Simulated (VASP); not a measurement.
# TePd (P6_3/mmc) in VASP: a series of runs, part 2 of 3

VASP 6.6.1.

### 3 Single point, r2SCAN

This run uses another cell than the first one, of 20.32 Å³/atom.

POSCAR reads:

```
TePd
1.0
    4.0959836615      0.0000000000      0.0000000000
   -2.0479918308      3.5472258264      0.0000000000
    0.0000000000      0.0000000000      5.5952433058
Te Pd
2 2
Direct
    0.3333333333      0.6666666667      0.2500000000
    0.6666666667      0.3333333333      0.7500000000
    0.0000000000      0.0000000000      0.0000000000
    0.0000000000      0.0000000000      0.5000000000
```

INCAR.step1 reads:

```
  ALGO = Normal
  EDIFF = 1E-4
  ENCUT = 520
  GGA = PE
  ISMEAR = 1
  LASPH = T
  LCHARG = F
  LREAL = F
  LWAVE = T
  NBANDS = 24
  NELM = 100
  PREC = Accurate
  SIGMA = 0.05
```

INCAR.step2 reads:

```
  ALGO = Normal
  EDIFF = 1E-6
  ENCUT = 520
  ISIF = 2
  ISMEAR = 1
  ISTART = 1
  LASPH = T
  LCHARG = F
  LMIXTAU = T
  LREAL = F
  LWAVE = F
  METAGGA = R2SCAN
  NBANDS = 24
  NELM = 100
  PREC = Accurate
  SIGMA = 0.05
```

KPOINTS reads:

```
k-points
0
Gamma
  8 8 5
```

Potentials or basis: VASP PAW PBE potentials, release 64 (Te, Pd).

Run with:

```bash
$ cat potpaw_PBE.64/Te/POTCAR potpaw_PBE.64/Pd/POTCAR > POTCAR
$ cp INCAR.step1 INCAR
$ mpirun -np 1 vasp_std > vasp.out
$ cp INCAR.step2 INCAR
$ mpirun -np 1 vasp_std > vasp.out
```

OUTCAR:

```text
EDIFF = 1E-6
   ENCUT = 520
   ISIF = 2
   ISMEAR = 1
   ISTART = 1
   LASPH = T
   LREAL = F
   METAGGA = R2SCAN
   NELM = 100
   PREC = Accurate

 ion  position               nearest neighbor table
   1  0.333  0.667  0.250-   3 2.75   4 2.75   3 2.75   4 2.75   3 2.75   4 2.75   2 3.66   2 3.66
                             2 3.66   2 3.66   2 3.66   2 3.66
   2  0.667  0.333  0.750-   3 2.75   4 2.75   3 2.75   4 2.75   3 2.75   4 2.75   1 3.66   1 3.66
                             1 3.66   1 3.66   1 3.66   1 3.66
   3  0.000  0.000  0.000-   1 2.75   2 2.75   2 2.75   1 2.75   2 2.75   1 2.75   4 2.80   4 2.80

   4  0.000  0.000  0.500-   1 2.75   2 2.75   2 2.75   1 2.75   2 2.75   1 2.75   3 2.80   3 2.80

  LATTYP: Found a hexagonal cell.
 ALAT       =     4.0959836615
 C/A-ratio  =     1.3660316467

  Lattice vectors:

 A1 = (   4.0959836615,   0.0000000000,   0.0000000000)
 A2 = (  -2.0479918308,   3.5472258264,   0.0000000000)
 A3 = (   0.0000000000,   0.0000000000,   5.5952433058)

Analysis of symmetry for initial positions (statically):
=====================================================================
 Subroutine PRICEL returns:
 Original cell was already a primitive cell.

 Routine SETGRP: Setting up the symmetry group for a
 hexagonal supercell.

 Subroutine GETGRP returns: Found 24 space group operations
 (whereof 12 operations were pure point group operations)
 out of a pool of 24 trial point group operations.

The static configuration has the point symmetry D_3d.
 The point group associated with its full space group is D_6h.

Analysis of symmetry for dynamics (positions and initial velocities):
=====================================================================
 Subroutine PRICEL returns:
 Original cell was already a primitive cell.

 Routine SETGRP: Setting up the symmetry group for a
 hexagonal supercell.

 Subroutine GETGRP returns: Found 24 space group operations
 (whereof 12 operations were pure point group operations)
[... 127 lines left out ...]
     AMIX_MAG =   1.60;   BMIX_MAG =  1.00
  volume/ion in A,a.u.               =      20.32       137.15
  Fermi-wavevector in a.u.,A,eV,Ry     =   1.199783  2.267262 19.585314  1.439480
  Thomas-Fermi vector in A             =   2.335637
   LORBIT       =      0    0 simple, 1 ext, 2 COOP (PROOUT), +10 PAW based schemes
   METAGGA = R2SCAN    functional components
   LHFCALC =     F    Hartree Fock is set to
   AEXX    =    0.0000 exact exchange contribution
   IVDW    =     0    specifies the selected vdW correction
   LEPSILON=     F    determine dielectric tensor
   LRPA    =     F    only Hartree local field effects (RPA)
 non-spin polarized calculation
 Methfessel and Paxton  Order N= 1 SIGMA  =   0.05
  energy-cutoff  :      520.00
  volume of cell :       81.30
 maximum number of plane-waves:      2223
   NGX = 15   NGY = 15   NGZ = 21

 number of electron      31.9999994 magnetization

 Free energy of the ion-electron system (eV)
  ---------------------------------------------------
  ext. energy  EPLUGINS =         0.00000000
  ---------------------------------------------------
  free energy    TOTEN  =       -98.00777827 eV

  energy without entropy =      -98.00777765  energy(sigma->0) =      -98.00777807

 E-fermi :   9.8843     XC(G=0): -12.0227

 val. band max:        9.8734068713   @ k =   0.1250   0.1250   0.2000
 cond. band min:       9.9210308097   @ k =   0.5000   0.0000   0.4000
 fundamental gap:      0.0476239383
 Fermi energy:         9.8842952298

 k-point     1 :       0.0000    0.0000    0.0000
  band No.  band energies     occupation
      1      -4.5699      2.00000
      2      -1.8426      2.00000
      3       2.6290      2.00000
      4       3.7511      2.00000
      5       3.7511      2.00000
      6       4.8289      2.00000
[... 637 lines left out ...]
     23      18.0156      0.00000
     24      19.4789      0.00000

 [... further k-points ...]

------------------------ aborting loop because EDIFF is reached ----------------------------------------

  FORCE on cell =-STRESS in cart. coord.  units (eV):
  Direction    XX          YY          ZZ          XY          YZ          ZX
  --------------------------------------------------------------------------------------
  -------------------------------------------------------------------------------------
  Total        4.3490046      4.3490044      4.6118297     -0.0000000      0.0000000      0.0000000
  in kB       85.7105775     85.7105737     90.8903583     -0.0000000      0.0000000      0.0000000
  external PRESSURE =      87.4371698 kB  Pullay stress =       0.0000000 kB

 VOLUME and BASIS-vectors are now :
 -----------------------------------------------------------------------------
  energy-cutoff  :      520.00
  volume of cell :       81.30
      direct lattice vectors                 reciprocal lattice vectors
     4.095983662  0.000000000  0.000000000     0.244141599  0.140955221  0.000000000
    -2.047991831  3.547225826  0.000000000     0.000000000  0.281910442  0.000000000
     0.000000000  0.000000000  5.595243306     0.000000000  0.000000000  0.178723238

 POSITION                                       TOTAL-FORCE (eV/Angst)
 -----------------------------------------------------------------------------------
     -0.00000      2.36482      1.39881         0.000000     -0.000000      0.000000
      2.04799      1.18241      4.19643        -0.000000      0.000000      0.000000
      0.00000      0.00000      0.00000        -0.000000      0.000000      0.000000
      0.00000      0.00000      2.79762        -0.000000      0.000000      0.000000
 -----------------------------------------------------------------------------------
    total drift:                               -0.000000      0.000000     -0.000000

  FREE ENERGIE OF THE ION-ELECTRON SYSTEM (eV)
  ---------------------------------------------------
  free  energy   TOTEN  =       -98.0077782732 eV

  energy  without entropy=      -98.0077776536  energy(sigma->0) =      -98.00777807
```

OSZICAR.step1:

```text
N       E                     dE             d eps       ncg     rms          rms(c)
DAV:   1     0.173415982185E+03    0.17342E+03   -0.13894E+04  1440   0.118E+03
DAV:   2    -0.113135067342E+02   -0.18473E+03   -0.17215E+03  1664   0.245E+02
DAV:   3    -0.180546363996E+02   -0.67411E+01   -0.66230E+01  1808   0.472E+01
DAV:   4    -0.181481802075E+02   -0.93544E-01   -0.93530E-01  1656   0.586E+00
DAV:   5    -0.181504457826E+02   -0.22656E-02   -0.22655E-02  1816   0.908E-01    0.171E+01
DAV:   6    -0.179931316770E+02    0.15731E+00   -0.32702E-01  1656   0.524E+00    0.101E+01
DAV:   7    -0.179596651534E+02    0.33467E-01   -0.14663E-01  1552   0.343E+00    0.167E+00
DAV:   8    -0.179363754802E+02    0.23290E-01   -0.84236E-02  1552   0.295E+00    0.885E-01
DAV:   9    -0.179366197486E+02   -0.24427E-03   -0.35396E-03  1768   0.327E-01    0.614E-01
DAV:  10    -0.179363529586E+02    0.26679E-03   -0.32394E-03  1560   0.437E-01    0.201E-01
DAV:  11    -0.179362164062E+02    0.13655E-03   -0.22327E-04  1368   0.157E-01    0.170E-01
DAV:  12    -0.179362121715E+02    0.42348E-05   -0.41424E-05   816   0.368E-02
   1 F= -.17936212E+02 E0= -.17936336E+02  d E =0.372008E-03
```

Wall time 3.5 min (1 thread of Intel Xeon Platinum 8488C (Sapphire Rapids), shared host); peak memory 0.22 GiB.

Results:

```
Free energy            : -98.0078 eV
Pressure               : 8.7 GPa
Band gap on the k mesh : zero (bands 16 and 17 overlap by 1.27 eV)
```

Stress tensor (GPa, compression positive):
```
8.57 0.00 0.00
0.00 8.57 0.00
0.00 0.00 9.09
```

Levels at points of the mesh, in eV from the Fermi level:
```tsv
k point	band 13	band 14	band 15	band 16	band 17	band 18	band 19	band 20
(0.00, 0.00, 0.00)	-1.35	-1.35	-0.46	0.39	1.85	1.85	2.55	4.20
(0.50, 0.00, 0.00)	-2.72	-2.54	-2.53	-1.64	0.81	2.36	4.11	4.33
```

Caveat: the cell stands under pressure; the PAW data sets were made with another functional, which shifts forces and pressure a little; spin-orbit coupling is left out, which moves the levels of the heavy elements.

### 4 Single point, r2SCAN

This run uses another cell than the first one, of 20.75 Å³/atom.

POSCAR reads:

```
TePd
1.0
    4.1242327174      0.0000000000      0.0000000000
   -2.0621163587      3.5716902259      0.0000000000
    0.0000000000      0.0000000000      5.6338324100
Te Pd
2 2
Direct
    0.3333333333      0.6666666667      0.2500000000
    0.6666666667      0.3333333333      0.7500000000
    0.0000000000      0.0000000000      0.0000000000
    0.0000000000      0.0000000000      0.5000000000
```

INCAR.step1 reads:

```
SYSTEM = TePd
ALGO = Normal
EDIFF = 1E-4
ENCUT = 520
GGA = PE
ISMEAR = 1
LASPH = .TRUE.
LCHARG = .FALSE.
LREAL = .FALSE.
LWAVE = .TRUE.
NBANDS = 24
NELM = 60
PREC = Accurate
SIGMA = 0.05
```

INCAR.step2 reads:

```
SYSTEM = TePd
ALGO = Normal
EDIFF = 1E-6
ENCUT = 520
ISIF = 2
ISMEAR = 1
ISTART = 1
LASPH = .TRUE.
LCHARG = .TRUE.
LELF = .TRUE.
LMIXTAU = .TRUE.
LREAL = .FALSE.
LVHAR = .TRUE.
LWAVE = .FALSE.
METAGGA = R2SCAN
NBANDS = 24
NELM = 60
PREC = Accurate
SIGMA = 0.05
```

KPOINTS reads:

```
k-points
0
G
  8 8 5
  0 0 0
```

Run with:

```bash
$ cat potpaw_PBE.64/Te/POTCAR potpaw_PBE.64/Pd/POTCAR > POTCAR
$ cp INCAR.step1 INCAR
$ mpirun -np 1 vasp_std > vasp.out
$ cp INCAR.step2 INCAR
$ mpirun -np 1 vasp_std > vasp.out
```

It took 3.7 min on 1 thread of Intel Xeon Platinum 8488C (Sapphire Rapids), shared host; peak memory 0.23 GiB.

Results (log left out):

- Free energy: -98.0848 eV
- Pressure: 5.8 GPa
- Band gap on the k mesh: zero (bands 16 and 17 overlap by 1.22 eV)

Stress tensor (GPa, compression positive):
```
5.63 0.00 0.00
0.00 5.63 0.00
0.00 0.00 6.21
```

Levels at points of the mesh, in eV from the Fermi level:
| k point | band 14 | band 15 | band 16 | band 17 | band 18 | band 19 |
| --- | --- | --- | --- | --- | --- | --- |
| (0.00, 0.00, 0.00) | -1.32 | -0.44 | 0.38 | 1.81 | 1.81 | 2.60 |
| (0.50, 0.00, 0.00) | -2.45 | -2.44 | -1.62 | 0.80 | 2.30 | 4.11 |

Caveat: the cell stands under pressure; the PAW data sets were made with another functional, which shifts forces and pressure a little; spin-orbit coupling is left out, which moves the levels of the heavy elements.

(Continued in part 3 of 3.)
